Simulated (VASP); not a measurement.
# AlV (Cmmm) in VASP: notebook

The runs below take AlV through single point, relaxation of cell and atoms, with PBEsol.

Program: VASP 6.6.1. These are calculated values, not measurements. Logs are shortened: lines on timing, memory, paths and dates and some standing lists are left out, and cuts for length are marked.

### Step 1. The cell of the first run

It takes space group Cmmm (No. 65, orthorhombic). Conventional cell: a = 3.701 Å, b = 4.163 Å, c = 3.892 Å, α = 90.00°, β = 90.00°, γ = 90.00°. Within 3.5 Å of Al (site symmetry mmm) lie 8 V at 2.69 to 2.85 Å and 4 Al at 2.79 Å. Within 3.5 Å of V (site symmetry mmm) lie 8 Al at 2.69 to 2.85 Å and 4 V at 2.79 Å.

### Step 2. Single point, PBEsol (biaxial strain in the a-b plane: +6.0 %)

Input file INCAR:

```
PREC = Accurate
ENCUT = 520
EDIFF = 1E-6
ISMEAR = 0
SIGMA = 0.1
LREAL = False
LASPH = True
NELM = 100
ALGO = Fast
ISIF = 2
LWAVE = False
LCHARG = True
GGA = PS
LELF = True
LVHAR = True
NBANDS = 24
```

Input file KPOINTS:

```
Automatic mesh
0
Gamma
  12 10 10
```

Input file POSCAR:

```
AlV
1.0
    3.7006868687      0.0000000000      0.0000000000
    0.0000000000      4.1633789220      0.0000000000
    0.0000000000      0.0000000000      3.8917332047
Al V
2 2
Direct
    0.0000000000      0.0000000000      0.0000000000
    0.5000000000      0.5000000000      0.0000000000
    0.5000000000      0.0000000000      0.5000000000
    0.0000000000      0.5000000000      0.5000000000
```

Potentials or basis: VASP PAW PBE potentials, release 64 (Al, V_sv).

Run with:

```sh
> cat potpaw_PBE.64/Al/POTCAR potpaw_PBE.64/V_sv/POTCAR > POTCAR
> mpirun -np 1 vasp_std > vasp.out
```

OUTCAR:

```text
PREC = Accurate
   ENCUT = 520
   EDIFF = 1E-6
   ISMEAR = 0
   LREAL = False
   LASPH = True
   NELM = 100
   ISIF = 2
   GGA = PS

 ion  position               nearest neighbor table
   1  0.000  0.000  0.000-   3 2.69   3 2.69   3 2.69   3 2.69   2 2.79   2 2.79   2 2.79   2 2.79
                             4 2.85   4 2.85   4 2.85   4 2.85
   2  0.500  0.500  0.000-   4 2.69   4 2.69   4 2.69   4 2.69   1 2.79   1 2.79   1 2.79   1 2.79
                             3 2.85   3 2.85   3 2.85   3 2.85
   3  0.500  0.000  0.500-   1 2.69   1 2.69   1 2.69   1 2.69   4 2.79   4 2.79   4 2.79   4 2.79
                             2 2.85   2 2.85   2 2.85   2 2.85
   4  0.000  0.500  0.500-   2 2.69   2 2.69   2 2.69   2 2.69   3 2.79   3 2.79   3 2.79   3 2.79
                             1 2.85   1 2.85   1 2.85   1 2.85

  LATTYP: Found a simple orthorhombic cell.
 ALAT       =     3.7006868687
 B/A-ratio  =     1.0516245613
 C/A-ratio  =     1.1250286959

  Lattice vectors:

 A1 = (  -3.7006868687,   0.0000000000,   0.0000000000)
 A2 = (   0.0000000000,   0.0000000000,   3.8917332047)
 A3 = (   0.0000000000,   4.1633789220,   0.0000000000)

Analysis of symmetry for initial positions (statically):
=====================================================================
 Subroutine PRICEL returns following result:

  LATTYP: Found a base centered orthorhombic cell.
 ALAT       =     3.7006868687
 B/A-ratio  =     1.1250286959
 C/A-ratio  =     1.0516245613

  Lattice vectors:

 A1 = (   1.8503434344,  -2.0816894610,   0.0000000000)
 A2 = (   1.8503434344,   2.0816894610,   0.0000000000)
 A3 = (   0.0000000000,   0.0000000000,   3.8917332047)

   2 primitive cells build up your supercell.

 Routine SETGRP: Setting up the symmetry group for a
 simple orthorhombic supercell.

 Subroutine GETGRP returns: Found  8 space group operations
 (whereof  8 operations were pure point group operations)
 out of a pool of  8 trial point group operations.

The static configuration has the point symmetry D_2h.

Analysis of symmetry for dynamics (positions and initial velocities):
=====================================================================
 Subroutine PRICEL returns following result:

  LATTYP: Found a base centered orthorhombic cell.
 ALAT       =     3.7006868687
 B/A-ratio  =     1.1250286959
 C/A-ratio  =     1.0516245613

  Lattice vectors:

 A1 = (   1.8503434344,  -2.0816894610,   0.0000000000)
[... 111 lines left out ...]
   NELM   =    100;   NELMIN=  2; NELMDL= -5     # of ELM steps
   EDIFF  = 0.1E-05   stopping-criterion for ELM
   LREAL  =      F    real-space projection
   EDIFFG = 0.1E-04   stopping-criterion for IOM
   NSW    =      0    number of steps for IOM
   IBRION =     -1    ionic relax: 0-MD 1-quasi-New 2-CG
   NFREE  =      0    steps in history (QN), initial steepest desc. (CG)
   ISIF   =      2    stress and relaxation
   ISYM   =      2    0-nonsym 1-usesym 2-fastsym
   POTIM  = 0.5000    time-step for ionic-motion
   TEBEG  =    0.0;   TEEND  =   0.0 temperature during run
   PSTRESS=    0.0 pullay stress
   NELECT =      32.0000    total number of electrons
   NUPDOWN=      -1.0000    fix difference up-down
   EMIN   =  10.00;   EMAX   =-10.00  energy-range for DOS
   EFERMI =   0.00;   METHOD = LEGACY
   ISMEAR =     0;   SIGMA  =   0.10  broadening in eV -4-tet -1-fermi 0-gaus
   EFERMI_NEDOS =   21; number of points for ismear=-14 and -15
   IALGO  =     68    algorithm
   IMIX   =      4    mixing-type and parameters
     AMIX     =   0.40;   BMIX     =  1.00
     AMIX_MAG =   1.60;   BMIX_MAG =  1.00
  volume/ion in A,a.u.               =      14.99       101.16
  Fermi-wavevector in a.u.,A,eV,Ry     =   1.327907  2.509381 23.991662  1.763337
  Thomas-Fermi vector in A             =   2.457184
   LORBIT       =      0    0 simple, 1 ext, 2 COOP (PROOUT), +10 PAW based schemes
   GGA     = PS    functional components
   LHFCALC =     F    Hartree Fock is set to
   AEXX    =    0.0000 exact exchange contribution
   IVDW    =     0    specifies the selected vdW correction
   LEPSILON=     F    determine dielectric tensor
   LRPA    =     F    only Hartree local field effects (RPA)
 non-spin polarized calculation
 RMM-DIIS sequential band-by-band and
 Gauss-broadening in eV      SIGMA  =   0.10
  energy-cutoff  :      520.00
  volume of cell :       59.96
 maximum number of plane-waves:      1644
 NGX is ok and might be reduce to    28
   NGX = 13   NGY = 15   NGZ = 15

 number of electron      32.0000017 magnetization

 Free energy of the ion-electron system (eV)
  ---------------------------------------------------
  ext. energy  EPLUGINS =         0.00000000
  ---------------------------------------------------
  free energy    TOTEN  =       -28.01842894 eV

  energy without entropy =      -28.00391583  energy(sigma->0) =      -28.01117238

 E-fermi :   8.6088     XC(G=0): -11.5306

 val. band max:        8.5996286497   @ k =   0.2500   0.0000   0.4000
 cond. band min:       8.6096413101   @ k =   0.0833   0.4000   0.0000
 fundamental gap:      0.0100126604
 Fermi energy:         8.6088053444

 k-point     1 :       0.0000    0.0000    0.0000
  band No.  band energies     occupation
      1     -55.2959      2.00000
      2     -55.2205      2.00000
      3     -29.3364      2.00000
      4     -29.3247      2.00000
      5     -29.3097      2.00000
      6     -29.2627      2.00000
[... 637 lines left out ...]
     23      12.4896      0.00000
     24      14.8807      0.00000

 [... further k-points ...]

------------------------ aborting loop because EDIFF is reached ----------------------------------------

  FORCE on cell =-STRESS in cart. coord.  units (eV):
  Direction    XX          YY          ZZ          XY          YZ          ZX
  --------------------------------------------------------------------------------------
  -------------------------------------------------------------------------------------
  Total       -3.9770617     -5.7399426     -1.4431402      0.0000000      0.0000000     -0.0000000
  in kB     -106.2677706   -153.3722522    -38.5609549      0.0000000      0.0000000     -0.0000000
  external PRESSURE =     -99.4003259 kB  Pullay stress =       0.0000000 kB

 VOLUME and BASIS-vectors are now :
 -----------------------------------------------------------------------------
  energy-cutoff  :      520.00
  volume of cell :       59.96
      direct lattice vectors                 reciprocal lattice vectors
     3.700686869  0.000000000  0.000000000     0.270220107  0.000000000  0.000000000
     0.000000000  4.163378922  0.000000000     0.000000000  0.240189524  0.000000000
     0.000000000  0.000000000  3.891733205     0.000000000  0.000000000  0.256954921

 POSITION                                       TOTAL-FORCE (eV/Angst)
 -----------------------------------------------------------------------------------
      0.00000      0.00000      0.00000        -0.000000      0.000000      0.000000
      1.85034      2.08169      0.00000        -0.000000      0.000000      0.000000
      1.85034      0.00000      1.94587         0.000000     -0.000000     -0.000000
      0.00000      2.08169      1.94587        -0.000000     -0.000000      0.000000
 -----------------------------------------------------------------------------------
    total drift:                                0.000000      0.000000      0.000000

  FREE ENERGIE OF THE ION-ELECTRON SYSTEM (eV)
  ---------------------------------------------------
  free  energy   TOTEN  =       -28.0184289369 eV

  energy  without entropy=      -28.0039158280  energy(sigma->0) =      -28.01117238
```

OSZICAR:

```text
N       E                     dE             d eps       ncg     rms          rms(c)
DAV:   1     0.340375523069E+03    0.34038E+03   -0.17855E+04 12832   0.133E+03
DAV:   2    -0.197670059919E+02   -0.36014E+03   -0.34919E+03 12264   0.427E+02
DAV:   3    -0.325319864911E+02   -0.12765E+02   -0.12076E+02 15952   0.861E+01
DAV:   4    -0.327423593790E+02   -0.21037E+00   -0.21006E+00 13680   0.110E+01
DAV:   5    -0.327459649273E+02   -0.36055E-02   -0.36051E-02 15584   0.145E+00    0.250E+01
RMM:   6    -0.291857198304E+02    0.35602E+01   -0.39635E+01 12670   0.443E+01    0.859E+00
RMM:   7    -0.280516179179E+02    0.11341E+01   -0.47184E+00 12222   0.181E+01    0.315E+00
RMM:   8    -0.280168607454E+02    0.34757E-01   -0.58538E-01 14078   0.304E+00    0.450E-01
RMM:   9    -0.280183540613E+02   -0.14933E-02   -0.69556E-02 14537   0.122E+00    0.331E-01
RMM:  10    -0.280184889725E+02   -0.13491E-03   -0.12424E-02 15058   0.584E-01    0.140E-01
RMM:  11    -0.280184093674E+02    0.79605E-04   -0.16124E-03 14407   0.255E-01    0.625E-02
RMM:  12    -0.280184262822E+02   -0.16915E-04   -0.35934E-04 15229   0.120E-01    0.413E-02
RMM:  13    -0.280184288336E+02   -0.25514E-05   -0.82140E-05 13561   0.764E-02    0.179E-02
RMM:  14    -0.280184290069E+02   -0.17327E-06   -0.37346E-05 13473   0.491E-02    0.145E-02
RMM:  15    -0.280184289369E+02    0.70008E-07   -0.75465E-06 12618   0.221E-02
   1 F= -.28018429E+02 E0= -.28011172E+02  d E =-.145131E-01
```

stdout:

```text
POSCAR found type information on POSCAR AlV
 POSCAR found :  2 types and       4 ions
 scaLAPACK will be used
 -----------------------------------------------------------------------------
|                                                                             |
|                                                                             |
|     You enforced a specific xc type in the INCAR file but a different       |
|     I HOPE YOU KNOW WHAT YOU ARE DOING!                                     |
|                                                                             |
 -----------------------------------------------------------------------------

 LDA part: xc-table for (Slater+PW92), standard interpolation
 POSCAR, INCAR and KPOINTS ok, starting setup
 FFT: planning ... GRIDC
 FFT: planning ... GRID_SOFT
 FFT: planning ... GRID
 WAVECAR not read
 entering main loop
```

Wall time 2.9 min (1 thread of AMD EPYC 9R45 (Zen 5), shared host); peak memory 0.37 GiB.

Results:

```
Free energy            : -28.0184 eV
Pressure               : -9.9 GPa
Band gap on the k mesh : zero (bands 16 and 17 overlap by 1.36 eV)
```

Caveat: the cell differs from its parent crystal (biaxial strain in the a-b plane: +6.0 %); the cell stands under tension; the PAW data sets were made with another functional, which shifts forces and pressure a little.

### Step 3. Single point, PBEsol

Input file INCAR:

```
SYSTEM = AlV
ALGO = Normal
EDIFF = 1E-6
ENCUT = 520
GGA = PS
ISIF = 2
ISMEAR = 0
LASPH = .TRUE.
LCHARG = .FALSE.
LREAL = .FALSE.
LWAVE = .FALSE.
NBANDS = 15
NELM = 100
PREC = Accurate
SIGMA = 0.1
```

Input file KPOINTS:

```
k-points
0
G
  16 16 10
  0 0 0
```

Input file POSCAR:

```
AlV
1.0
    1.7456070182     -1.9638579775      0.0000000000
    1.7456070182      1.9638579775      0.0000000000
    0.0000000000      0.0000000000      4.0370676417
Al V
1 1
Direct
    0.0000000000      0.0000000000      0.0000000000
    0.5000000000      0.5000000000      0.5000000000
```

Potentials or basis: VASP PAW PBE potentials, release 64 (Al, V_sv).

Run with:

```sh
> cat potpaw_PBE.64/Al/POTCAR potpaw_PBE.64/V_sv/POTCAR > POTCAR
> mpirun -np 1 vasp_std > vasp.out
```

It took 88 s on 1 thread of Intel Xeon 6975P-C (Granite Rapids), shared host; peak memory 0.28 GiB.

It converged, with:

- Free energy: -14.1487 eV
- Pressure: 0.2 GPa
- Band gap on the k mesh: zero (bands 8 and 9 overlap by 2.14 eV)

Levels at points of the mesh, in eV from the Fermi level:
```tsv
k point	band 5	band 6	band 7	band 8	band 9	band 10	band 11	band 12
(0.00, 0.00, 0.00)	-10.03	-2.75	-1.55	-1.22	1.35	1.71	2.51	5.30
(0.50, 0.00, 0.00)	-5.14	-4.57	-2.56	-1.16	1.27	1.83	3.78	4.62
(0.50, 0.50, 0.00)	-3.66	-1.31	-1.30	-1.02	-0.74	0.98	3.65	5.34
(0.00, 0.00, 0.50)	-8.57	-6.10	-1.44	-0.54	1.15	1.54	2.53	8.93
(0.50, 0.00, 0.50)	-5.26	-3.52	-1.93	-1.24	0.33	1.29	1.68	3.20
(0.50, 0.50, 0.50)	-3.21	-3.21	-2.00	1.24	1.62	3.37	3.66	3.99
```

Caveat: the PAW data sets were made with another functional, which shifts forces and pressure a little.

[end of part 1 of 2]
